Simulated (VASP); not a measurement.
# Cr3As (I4/mmm) in VASP: single point with PBEsol

Aim: the single point of Cr3As with PBEsol.

Program: VASP 6.6.1. These are calculated values, not measurements. Logs are shortened: lines on timing, memory, paths and dates and some standing lists are left out, and cuts for length are marked.

## Step 1: The cell of the first run

Symmetry: I4/mmm, No. 139, tetragonal system. The conventional cell has a = 4.083 Å, b = 4.083 Å, c = 5.948 Å, α = 90.00°, β = 90.00°, γ = 90.00°. Within 3.3 Å of Cr (site symmetry -4m2) lie 10 Cr at 2.53 to 2.97 Å and 4 As at 2.53 Å. Within 3.3 Å of Cr (site symmetry 4/mmm) lie 8 Cr at 2.53 Å and 6 As at 2.89 to 2.97 Å. Within 3.3 Å of As (site symmetry 4/mmm) lie 14 Cr at 2.53 to 2.97 Å.

## Step 2: Single point, PBEsol, collinear spin, ferromagnetic start

INCAR

```
PREC = Accurate
ENCUT = 520
EDIFF = 1E-6
ISMEAR = -1
SIGMA = 0.1
LREAL = F
LASPH = T
NELM = 150
ALGO = Normal
ISIF = 2
LWAVE = F
LCHARG = T
ISPIN = 2
MAGMOM = 2.1 2.1 2.1 0
LORBIT = 11
LMAXMIX = 4
GGA = PS
LELF = T
LVHAR = T
NBANDS = 32
```

KPOINTS

```
Automatic mesh
0
Gamma
  10 10 10
```

POSCAR

```
Cr3As
1.0
    0.0000000000      2.8872800000      2.9738984000
    2.8872800000      0.0000000000      2.9738984000
    2.8872800000      2.8872800000      0.0000000000
Cr As
3 1
Direct
    0.2500000000      0.2500000000      0.2500000000
    0.7500000000      0.7500000000      0.7500000000
    0.5000000000      0.5000000000      0.5000000000
    0.0000000000      0.0000000000      0.0000000000
```

Potentials or basis: VASP PAW PBE potentials, release 64 (Cr_pv, As).

Run with:

```bash
$ cat potpaw_PBE.64/Cr_pv/POTCAR potpaw_PBE.64/As/POTCAR > POTCAR
$ mpirun -np 1 vasp_std > vasp.out
```

OUTCAR:

```text
PREC = Accurate
   ENCUT = 520
   EDIFF = 1E-6
   ISMEAR = -1
   LREAL = F
   LASPH = T
   NELM = 150
   ISIF = 2
   ISPIN = 2
   LORBIT = 11
   GGA = PS

 ion  position               nearest neighbor table
   1  0.250  0.250  0.250-   4 2.53   4 2.53   4 2.53   3 2.53   3 2.53   3 2.53   4 2.53   3 2.53
                             2 2.89   2 2.89   2 2.89   2 2.89   2 2.97   2 2.97
   2  0.750  0.750  0.750-   3 2.53   3 2.53   3 2.53   4 2.53   4 2.53   4 2.53   4 2.53   3 2.53
                             1 2.89   1 2.89   1 2.89   1 2.89   1 2.97   1 2.97
   3  0.500  0.500  0.500-   1 2.53   1 2.53   1 2.53   2 2.53   2 2.53   2 2.53   2 2.53   1 2.53
                             4 2.89   4 2.89   4 2.89   4 2.89   4 2.97   4 2.97
   4  0.000  0.000  0.000-   2 2.53   2 2.53   2 2.53   1 2.53   1 2.53   1 2.53   2 2.53   1 2.53
                             3 2.89   3 2.89   3 2.89   3 2.89   3 2.97   3 2.97

  LATTYP: Found a body centered tetragonal cell.
 ALAT       =     4.0832305344
 C/A-ratio  =     1.4566399692

  Lattice vectors:

 A1 = (  -2.8872800000,   0.0000000000,   2.9738984000)
 A2 = (   2.8872800000,   0.0000000000,   2.9738984000)
 A3 = (   0.0000000000,   2.8872800000,  -2.9738984000)

Analysis of symmetry for initial positions (statically):
=====================================================================
 Subroutine PRICEL returns:
 Original cell was already a primitive cell.

 Routine SETGRP: Setting up the symmetry group for a
 body centered tetragonal supercell.

 Subroutine GETGRP returns: Found 16 space group operations
 (whereof 16 operations were pure point group operations)
 out of a pool of 16 trial point group operations.

The static configuration has the point symmetry D_4h.

Analysis of symmetry for dynamics (positions and initial velocities):
=====================================================================
 Subroutine PRICEL returns:
 Original cell was already a primitive cell.

 Routine SETGRP: Setting up the symmetry group for a
 body centered tetragonal supercell.

 Subroutine GETGRP returns: Found 16 space group operations
 (whereof 16 operations were pure point group operations)
 out of a pool of 16 trial point group operations.

The dynamic configuration has the point symmetry D_4h.

Analysis of structural, dynamic, and magnetic symmetry:
=====================================================================
 Subroutine PRICEL returns:
 Original cell was already a primitive cell.

 Routine SETGRP: Setting up the symmetry group for a
 body centered tetragonal supercell.

 Subroutine GETGRP returns: Found 16 space group operations
 (whereof 16 operations were pure point group operations)
 out of a pool of 16 trial point group operations.

The overall configuration has the point symmetry D_4h.

 Subroutine INISYM returns: Found 16 space group operations
 (whereof 16 operations are pure point group operations),
 and found     1 'primitive' translations

----------------------------------------------------------------------------------------

                                     Primitive cell

  volume of cell :      49.5831

  direct lattice vectors                    reciprocal lattice vectors
     0.000000000  2.887280000  2.973898400    -0.173173367  0.173173367  0.168129483
     2.887280000  0.000000000  2.973898400     0.173173367 -0.173173367  0.168129483
     2.887280000  2.887280000  0.000000000     0.173173367  0.173173367 -0.168129483

  length of vectors
     4.144931542  4.144931542  4.083230534     0.297061531  0.297061531  0.297061531

  position of ions in fractional coordinates (direct lattice)
     0.250000000  0.250000000  0.250000000
     0.750000000  0.750000000  0.750000000
     0.500000000  0.500000000  0.500000000
     0.000000000  0.000000000  0.000000000

  ion indices of the primitive-cell ions
   primitive index   ion index
                 1           1
                 2           2
                 3           3
                 4           4

----------------------------------------------------------------------------------------

 KPOINTS: Automatic mesh

Automatic generation of k-mesh.
 Grid dimensions read from file:
 generate k-points for:   10   10   10

 Generating k-lattice:

  Cartesian coordinates                     Fractional coordinates (reciprocal lattice)
    -0.017317337  0.017317337  0.016812948     0.100000000  0.000000000  0.000000000
     0.017317337 -0.017317337  0.016812948     0.000000000  0.100000000  0.000000000
     0.017317337  0.017317337 -0.016812948    -0.000000000 -0.000000000  0.100000000

  Length of vectors
     0.029706153  0.029706153  0.029706153

  Shift w.r.t. Gamma in fractional coordinates (k-lattice)
     0.000000000  0.000000000  0.000000000

 Subroutine IBZKPT returns following result:
 ===========================================

 Found    102 irreducible k-points:

 Following reciprocal coordinates:
            Coordinates               Weight
  0.000000  0.000000  0.000000      1.000000
  0.100000 -0.000000  0.000000      8.000000
  0.200000 -0.000000  0.000000      8.000000
  0.300000  0.000000  0.000000      8.000000
  0.400000  0.000000  0.000000      8.000000
  0.500000  0.000000  0.000000      4.000000
[... 16 lines left out ...]
  0.300000  0.300000  0.000000      2.000000
  0.400000  0.300000  0.000000      8.000000
 [... further k-points ...]
   k-points           NKPTS =    102   k-points in BZ     NKDIM =    102   number of bands    NBANDS=     32
   number of dos      NEDOS =    301   number of ions     NIONS =      4
   total plane-waves  NPLWV =  30720
   dimension x,y,z NGX =    32 NGY =   32 NGZ =   30
   dimension x,y,z NGXF=    64 NGYF=   64 NGZF=   60
   ions per type =               3   1
   NGX,Y,Z   is equivalent  to a cutoff of  12.83, 12.83, 12.21 a.u.
   NGXF,Y,Z  is equivalent  to a cutoff of  25.67, 25.67, 24.43 a.u.
 SYSTEM =  unknown system
   PREC   = accura    normal or accurate (medium, high low for compatibility)
   ISTART =      0    job   : 0-new  1-cont  2-samecut
   ICHARG =      2    charge: 1-file 2-atom 10-const
   ISPIN  =      2    spin polarized calculation?
   LNONCOLLINEAR =      F non collinear calculations
   LSORBIT =      F    spin-orbit coupling
   LASPH  =      T    aspherical Exc in radial PAW
   ENCUT  =  520.0 eV  38.22 Ry    6.18 a.u.   7.71  7.71  7.59*2*pi/ulx,y,z
   NELM   =    150;   NELMIN=  2; NELMDL= -5     # of ELM steps
   EDIFF  = 0.1E-05   stopping-criterion for ELM
   LREAL  =      F    real-space projection
   EDIFFG = 0.1E-04   stopping-criterion for IOM
   NSW    =      0    number of steps for IOM
   IBRION =     -1    ionic relax: 0-MD 1-quasi-New 2-CG
   NFREE  =      0    steps in history (QN), initial steepest desc. (CG)
   ISIF   =      2    stress and relaxation
   ISYM   =      2    0-nonsym 1-usesym 2-fastsym
   POTIM  = 0.5000    time-step for ionic-motion
   TEBEG  =    0.0;   TEEND  =   0.0 temperature during run
   PSTRESS=    0.0 pullay stress
   NELECT =      41.0000    total number of electrons
   NUPDOWN=      -1.0000    fix difference up-down
   EMIN   =  10.00;   EMAX   =-10.00  energy-range for DOS
   EFERMI =   0.00;   METHOD = LEGACY
   ISMEAR =    -1;   SIGMA  =   0.10  broadening in eV -4-tet -1-fermi 0-gaus
   EFERMI_NEDOS =   21; number of points for ismear=-14 and -15
   IALGO  =     38    algorithm
   IMIX   =      4    mixing-type and parameters
     AMIX     =   0.40;   BMIX     =  1.00
     AMIX_MAG =   1.60;   BMIX_MAG =  1.00
  volume/ion in A,a.u.               =      12.40        83.65
  Fermi-wavevector in a.u.,A,eV,Ry     =   1.536590  2.903735 32.124856  2.361110
  Thomas-Fermi vector in A             =   2.643218
   LORBIT       =     11    0 simple, 1 ext, 2 COOP (PROOUT), +10 PAW based schemes
   GGA     = PS    functional components
   LHFCALC =     F    Hartree Fock is set to
   AEXX    =    0.0000 exact exchange contribution
   IVDW    =     0    specifies the selected vdW correction
   LEPSILON=     F    determine dielectric tensor
   LRPA    =     F    only Hartree local field effects (RPA)
 spin polarized calculation
  energy-cutoff  :      520.00
  volume of cell :       49.58
 maximum number of plane-waves:      1371
   NGX = 15   NGY = 15   NGZ = 15

 number of electron      40.9999991 magnetization       0.0019032

 number of electron      40.9999991 magnetization      -0.0019020

 Free energy of the ion-electron system (eV)
  ---------------------------------------------------
  ext. energy  EPLUGINS =         0.00000000
  ---------------------------------------------------
  free energy    TOTEN  =       -35.44041759 eV

  energy without entropy =      -35.24946757  energy(sigma->0) =      -35.34494258

 E-fermi :  10.6393     XC(G=0): -13.2412

 val. band max:       10.6348438754   @ k =  -0.3000   0.2000   0.4000
 cond. band min:      10.6393957019   @ k =   0.3000   0.2000   0.1000
 fundamental gap:      0.0045518265
 Fermi energy:        10.6392908473

 spin component 1

 k-point     1 :       0.0000    0.0000    0.0000
  band No.  band energies     occupation
      1     -32.5803      1.00000
      2     -32.5803      1.00000
      3     -32.5715      1.00000
      4     -32.1219      1.00000
      5     -32.1219      1.00000
      6     -32.1146      1.00000
[... 24 lines left out ...]
     31      17.0767      0.00000
     32      17.1011      0.00000

 k-point     2 :       0.1000   -0.0000    0.0000
  band No.  band energies     occupation
      1     -32.5838      1.00000
      2     -32.5837      1.00000
      3     -32.5740      1.00000
      4     -32.1165      1.00000
      5     -32.1145      1.00000
      6     -32.1063      1.00000
[... 24 lines left out ...]
     31      17.0001      0.00000
     32      17.0466      0.00000
[... 733 lines left out ...]
     31      17.6989      0.00000
     32      18.0823      0.00000

 k-point    24 :       0.4000    0.3000    0.0000
  band No.  band energies     occupation
      1     -32.6416      1.00000
      2     -32.6406      1.00000
      3     -32.5281      1.00000
      4     -32.1093      1.00000
      5     -32.0424      1.00000
      6     -32.0416      1.00000
[... 24 lines left out ...]
     31      17.6987      0.00000
     32      18.1302      0.00000

 [... further k-points ...]

 spin component 2

 k-point     1 :       0.0000    0.0000    0.0000
  band No.  band energies     occupation
      1     -32.5803      1.00000
      2     -32.5803      1.00000
      3     -32.5715      1.00000
      4     -32.1230      1.00000
      5     -32.1230      1.00000
      6     -32.1157      1.00000
[... 24 lines left out ...]
     31      17.0765      0.00000
     32      17.1010      0.00000

 k-point     2 :       0.1000   -0.0000    0.0000
  band No.  band energies     occupation
      1     -32.5837      1.00000
      2     -32.5836      1.00000
      3     -32.5740      1.00000
      4     -32.1176      1.00000
      5     -32.1155      1.00000
      6     -32.1073      1.00000
[... 24 lines left out ...]
     31      16.9999      0.00000
     32      17.0464      0.00000
[... 733 lines left out ...]
     31      17.6991      0.00000
     32      18.0821      0.00000

 k-point    24 :       0.4000    0.3000    0.0000
  band No.  band energies     occupation
      1     -32.6416      1.00000
      2     -32.6407      1.00000
      3     -32.5280      1.00000
      4     -32.1103      1.00000
      5     -32.0434      1.00000
      6     -32.0426      1.00000
[... 24 lines left out ...]
     31      17.6990      0.00000
     32      18.1298      0.00000

 [... further k-points ...]
[... 5 lines left out ...]
  --------------------------------------------------------------------------------------
  -------------------------------------------------------------------------------------
  Total       -4.2599071     -4.2599071     -4.5321574      0.0000000      0.0000000     -0.0000000
  in kB     -137.6501794   -137.6501794   -146.4473918      0.0000000      0.0000000     -0.0000000
  external PRESSURE =    -140.5825836 kB  Pullay stress =       0.0000000 kB

 VOLUME and BASIS-vectors are now :
 -----------------------------------------------------------------------------
  energy-cutoff  :      520.00
  volume of cell :       49.58
      direct lattice vectors                 reciprocal lattice vectors
     0.000000000  2.887280000  2.973898400    -0.173173367  0.173173367  0.168129483
     2.887280000  0.000000000  2.973898400     0.173173367 -0.173173367  0.168129483
     2.887280000  2.887280000  0.000000000     0.173173367  0.173173367 -0.168129483

 POSITION                                       TOTAL-FORCE (eV/Angst)
 -----------------------------------------------------------------------------------
      1.44364      1.44364      1.48695        -0.000000     -0.000000      0.000000
      4.33092      4.33092      4.46085         0.000000      0.000000      0.000000
      2.88728      2.88728      2.97390        -0.000000     -0.000000     -0.000000
      0.00000      0.00000      0.00000         0.000000      0.000000     -0.000000
 -----------------------------------------------------------------------------------
    total drift:                               -0.000000     -0.000000      0.000000

  FREE ENERGIE OF THE ION-ELECTRON SYSTEM (eV)
  ---------------------------------------------------
  free  energy   TOTEN  =       -35.4404175891 eV

  energy  without entropy=      -35.2494675709  energy(sigma->0) =      -35.34494258

 total charge

# of ion       s       p       d       tot
------------------------------------------
    1        0.309   6.326   4.370  11.005
    2        0.309   6.326   4.370  11.005
    3        0.377   6.329   4.230  10.936
    4        1.155   1.518   0.148   2.820
--------------------------------------------------
tot          2.150  20.498  13.119  35.767

 magnetization (x)

# of ion       s       p       d       tot
------------------------------------------
    1       -0.000  -0.000  -0.001  -0.001
    2       -0.000  -0.000  -0.001  -0.001
    3        0.000  -0.000   0.000   0.000
    4        0.000   0.000  -0.000   0.000
--------------------------------------------------
tot          0.000  -0.000  -0.002  -0.002
```

It took 3.6 min on 1 thread of Intel Xeon 6975P-C (Granite Rapids), shared host; peak memory 0.37 GiB.

What came out:

| Quantity | Value |
| --- | --- |
| Free energy | -35.4404 eV |
| Pressure | -14.1 GPa |
| Net moment | 0.00 μB per cell |
| Valence electrons inside the program's atomic spheres | Cr 11.01, 10.94 (each value once); As 2.82 |

Caveat: the cell stands under tension; the PAW data sets were made with another functional, which shifts forces and pressure a little.
